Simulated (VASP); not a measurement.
# HfOs (Pm-3m) in VASP: single point with PBEsol

Aim: the single point of HfOs with PBEsol.

Everything below comes from runs of VASP 6.6.1. Logs are shortened: lines on timing, memory, paths and dates and some standing lists are left out, and cuts for length are marked.

**1. The cell of the first run**

The structure is cubic, space group Pm-3m (No. 221). The conventional cell has a = 3.239 Å, b = 3.239 Å, c = 3.239 Å, α = 90.00°, β = 90.00°, γ = 90.00°. Hf (site symmetry m-3m) has 8 Os at 2.81 Å and 6 Hf at 3.24 Å within 3.7 Å. Os (site symmetry m-3m) has 8 Hf at 2.81 Å and 6 Os at 3.24 Å within 3.7 Å.

**2. Single point, PBEsol**

Input file INCAR:

```
SYSTEM = HfOs
PREC     = Accurate       ! precision mode
ENCUT    = 520            ! plane-wave cutoff, eV
EDIFF    = 1E-6           ! SCF threshold, eV
ISMEAR   = 0              ! smearing method
SIGMA    = 0.1            ! smearing width, eV
LREAL    = .FALSE.        ! projectors in reciprocal space
LASPH    = .TRUE.         ! aspherical terms in the spheres
NELM     = 80             ! most SCF steps
ALGO     = Normal         ! electronic algorithm
ISIF     = 2              ! what is computed and relaxed
LWAVE    = .FALSE.        ! write WAVECAR
LCHARG   = .TRUE.         ! write CHGCAR
GGA      = PS             ! functional
LELF     = .TRUE.         ! ELF
LVHAR    = .TRUE.       
NBANDS   = 16             ! bands
```

Input file KPOINTS:

```
regular mesh
0
G
  8 8 8
  0 0 0
```

Input file POSCAR:

```
HfOs
1.0
    3.2390000000      0.0000000000      0.0000000000
    0.0000000000      3.2390000000      0.0000000000
    0.0000000000      0.0000000000      3.2390000000
Hf Os
1 1
Direct
    0.0000000000      0.0000000000      0.0000000000
    0.5000000000      0.5000000000      0.5000000000
```

Potentials or basis: VASP PAW PBE potentials, release 64 (Hf_pv, Os).

Run with:

```console
cat potpaw_PBE.64/Hf_pv/POTCAR potpaw_PBE.64/Os/POTCAR > POTCAR
mpirun -np 1 vasp_std > vasp.out
```

OUTCAR:

```text
SYSTEM = HfOs
   PREC = Accurate
   ENCUT = 520
   EDIFF = 1E-6
   ISMEAR = 0
   LREAL = .FALSE.
   LASPH = .TRUE.
   NELM = 80
   ISIF = 2
   GGA = PS

 ion  position               nearest neighbor table
   1  0.000  0.000  0.000-   2 2.81   2 2.81   2 2.81   2 2.81   2 2.81   2 2.81   2 2.81   2 2.81

   2  0.500  0.500  0.500-   1 2.81   1 2.81   1 2.81   1 2.81   1 2.81   1 2.81   1 2.81   1 2.81

  LATTYP: Found a simple cubic cell.
 ALAT       =     3.2390000000

  Lattice vectors:

 A1 = (   3.2390000000,   0.0000000000,   0.0000000000)
 A2 = (   0.0000000000,   3.2390000000,   0.0000000000)
 A3 = (   0.0000000000,   0.0000000000,   3.2390000000)

Analysis of symmetry for initial positions (statically):
=====================================================================
 Subroutine PRICEL returns:
 Original cell was already a primitive cell.

 Routine SETGRP: Setting up the symmetry group for a
 simple cubic supercell.

 Subroutine GETGRP returns: Found 48 space group operations
 (whereof 48 operations were pure point group operations)
 out of a pool of 48 trial point group operations.

The static configuration has the point symmetry O_h .

Analysis of symmetry for dynamics (positions and initial velocities):
=====================================================================
 Subroutine PRICEL returns:
 Original cell was already a primitive cell.

 Routine SETGRP: Setting up the symmetry group for a
 simple cubic supercell.

 Subroutine GETGRP returns: Found 48 space group operations
 (whereof 48 operations were pure point group operations)
 out of a pool of 48 trial point group operations.

The dynamic configuration has the point symmetry O_h .

 Subroutine INISYM returns: Found 48 space group operations
 (whereof 48 operations are pure point group operations),
 and found     1 'primitive' translations

----------------------------------------------------------------------------------------

                                     Primitive cell

  volume of cell :      33.9807

  direct lattice vectors                    reciprocal lattice vectors
     3.239000000  0.000000000  0.000000000     0.308737265  0.000000000  0.000000000
     0.000000000  3.239000000  0.000000000     0.000000000  0.308737265  0.000000000
     0.000000000  0.000000000  3.239000000     0.000000000  0.000000000  0.308737265

  length of vectors
     3.239000000  3.239000000  3.239000000     0.308737265  0.308737265  0.308737265

  position of ions in fractional coordinates (direct lattice)
     0.000000000  0.000000000  0.000000000
     0.500000000  0.500000000  0.500000000

[... 77 lines left out ...]
   LREAL  =      F    real-space projection
   EDIFFG = 0.1E-04   stopping-criterion for IOM
   NSW    =      0    number of steps for IOM
   IBRION =     -1    ionic relax: 0-MD 1-quasi-New 2-CG
   NFREE  =      0    steps in history (QN), initial steepest desc. (CG)
   ISIF   =      2    stress and relaxation
   ISYM   =      2    0-nonsym 1-usesym 2-fastsym
   POTIM  = 0.5000    time-step for ionic-motion
   TEBEG  =    0.0;   TEEND  =   0.0 temperature during run
   PSTRESS=    0.0 pullay stress
   NELECT =      18.0000    total number of electrons
   NUPDOWN=      -1.0000    fix difference up-down
   EMIN   =  10.00;   EMAX   =-10.00  energy-range for DOS
   EFERMI =   0.00;   METHOD = LEGACY
   ISMEAR =     0;   SIGMA  =   0.10  broadening in eV -4-tet -1-fermi 0-gaus
   EFERMI_NEDOS =   21; number of points for ismear=-14 and -15
   IALGO  =     38    algorithm
   IMIX   =      4    mixing-type and parameters
     AMIX     =   0.40;   BMIX     =  1.00
     AMIX_MAG =   1.60;   BMIX_MAG =  1.00
  volume/ion in A,a.u.               =      16.99       114.66
  Fermi-wavevector in a.u.,A,eV,Ry     =   1.324610  2.503150 23.872671  1.754592
  Thomas-Fermi vector in A             =   2.454132
   LORBIT       =      0    0 simple, 1 ext, 2 COOP (PROOUT), +10 PAW based schemes
   GGA     = PS    functional components
   LHFCALC =     F    Hartree Fock is set to
   AEXX    =    0.0000 exact exchange contribution
   IVDW    =     0    specifies the selected vdW correction
   LEPSILON=     F    determine dielectric tensor
   LRPA    =     F    only Hartree local field effects (RPA)
 non-spin polarized calculation
 Gauss-broadening in eV      SIGMA  =   0.10
  energy-cutoff  :      520.00
  volume of cell :       33.98
 maximum number of plane-waves:       932
   NGX = 13   NGY = 13   NGZ = 13

 number of electron      18.0000002 magnetization

 Free energy of the ion-electron system (eV)
  ---------------------------------------------------
  ext. energy  EPLUGINS =         0.00000000
  ---------------------------------------------------
  free energy    TOTEN  =       -24.12210178 eV

  energy without entropy =      -24.12085076  energy(sigma->0) =      -24.12147627

 E-fermi :   7.0803     XC(G=0): -12.8734

 val. band max:        7.0339762583   @ k =   0.5000   0.3750   0.0000
 cond. band min:       7.2622233858   @ k =   0.3750   0.1250   0.0000
 fundamental gap:      0.2282471275
 Fermi energy:         7.0803217969

 k-point     1 :       0.0000    0.0000    0.0000
  band No.  band energies     occupation
      1     -23.3339      2.00000
      2     -23.3339      2.00000
      3     -23.3339      2.00000
      4      -2.0966      2.00000
      5       1.6059      2.00000
      6       1.6059      2.00000
[... 433 lines left out ...]
      3     -23.3375      2.00000
      4       1.5501      2.00000
      5       1.8058      2.00000
      6       3.7165      2.00000
[... 8 lines left out ...]
     15      14.1107      0.00000
     16      17.5299      0.00000

 [... further k-points ...]

------------------------ aborting loop because EDIFF is reached ----------------------------------------

  FORCE on cell =-STRESS in cart. coord.  units (eV):
  Direction    XX          YY          ZZ          XY          YZ          ZX
  --------------------------------------------------------------------------------------
  -------------------------------------------------------------------------------------
  Total       -0.9105886     -0.9105886     -0.9105886      0.0000000      0.0000000     -0.0000000
  in kB      -42.9338619    -42.9338619    -42.9338619      0.0000000      0.0000000     -0.0000000
  external PRESSURE =     -42.9338619 kB  Pullay stress =       0.0000000 kB

 VOLUME and BASIS-vectors are now :
 -----------------------------------------------------------------------------
  energy-cutoff  :      520.00
  volume of cell :       33.98
      direct lattice vectors                 reciprocal lattice vectors
     3.239000000  0.000000000  0.000000000     0.308737265  0.000000000  0.000000000
     0.000000000  3.239000000  0.000000000     0.000000000  0.308737265  0.000000000
     0.000000000  0.000000000  3.239000000     0.000000000  0.000000000  0.308737265

 POSITION                                       TOTAL-FORCE (eV/Angst)
 -----------------------------------------------------------------------------------
      0.00000      0.00000      0.00000         0.000000      0.000000      0.000000
      1.61950      1.61950      1.61950         0.000000      0.000000      0.000000
 -----------------------------------------------------------------------------------
    total drift:                                0.000000      0.000000     -0.000000

  FREE ENERGIE OF THE ION-ELECTRON SYSTEM (eV)
  ---------------------------------------------------
  free  energy   TOTEN  =       -24.1221017841 eV

  energy  without entropy=      -24.1208507610  energy(sigma->0) =      -24.12147627
```

OSZICAR:

```text
N       E                     dE             d eps       ncg     rms          rms(c)
DAV:   1     0.662293185198E+02    0.66229E+02   -0.89579E+03  1120   0.107E+03
DAV:   2    -0.222310777862E+02   -0.88460E+02   -0.80399E+02  1376   0.284E+02
DAV:   3    -0.251224854359E+02   -0.28914E+01   -0.28558E+01  1408   0.382E+01
DAV:   4    -0.251459913447E+02   -0.23506E-01   -0.23502E-01  1392   0.421E+00
DAV:   5    -0.251463043312E+02   -0.31299E-03   -0.31298E-03  1456   0.389E-01    0.701E+01
DAV:   6    -0.243950813128E+02    0.75122E+00   -0.11038E+00  1496   0.756E+00    0.371E+01
DAV:   7    -0.242318047796E+02    0.16328E+00   -0.94317E-01  1392   0.681E+00    0.132E+01
DAV:   8    -0.241267076820E+02    0.10510E+00   -0.32776E-01  1496   0.447E+00    0.180E+00
DAV:   9    -0.241222908145E+02    0.44169E-02   -0.28394E-02  1400   0.133E+00    0.115E+00
DAV:  10    -0.241221012557E+02    0.18956E-03   -0.62739E-04  1456   0.189E-01    0.829E-02
DAV:  11    -0.241221027999E+02   -0.15441E-05   -0.20266E-05  1368   0.372E-02    0.148E-01
DAV:  12    -0.241221016725E+02    0.11274E-05   -0.58481E-06  1536   0.186E-02    0.160E-02
DAV:  13    -0.241221017841E+02   -0.11161E-06   -0.31685E-07   728   0.474E-03
   1 F= -.24122102E+02 E0= -.24121476E+02  d E =-.125102E-02
```

stdout:

```text
POSCAR found type information on POSCAR HfOs
 POSCAR found :  2 types and       2 ions
 scaLAPACK will be used
 -----------------------------------------------------------------------------
|                                                                             |
|                                                                             |
|     You enforced a specific xc type in the INCAR file but a different       |
|     I HOPE YOU KNOW WHAT YOU ARE DOING!                                     |
|                                                                             |
 -----------------------------------------------------------------------------

 LDA part: xc-table for (Slater+PW92), standard interpolation
 POSCAR, INCAR and KPOINTS ok, starting setup
 FFT: planning ... GRIDC
 FFT: planning ... GRID_SOFT
 FFT: planning ... GRID
 WAVECAR not read
 entering main loop
```

It took 15 s on 1 thread of Intel Xeon Platinum 8375C at 2.90GHz (Ice Lake), shared host; peak memory 0.15 GiB.

What came out:

```yaml
Free_energy: -24.1221 eV
Pressure: -4.3 GPa
Band_gap_on_the_k_mesh: zero (bands 9 and 10 overlap by 1.35 eV)
```

Caveat: the cell stands under tension; the PAW data sets were made with another functional, which shifts forces and pressure a little; spin-orbit coupling is left out, which moves the levels of the heavy elements.

The gap in the log of VASP goes by the Fermi energy; the results here count the filled bands.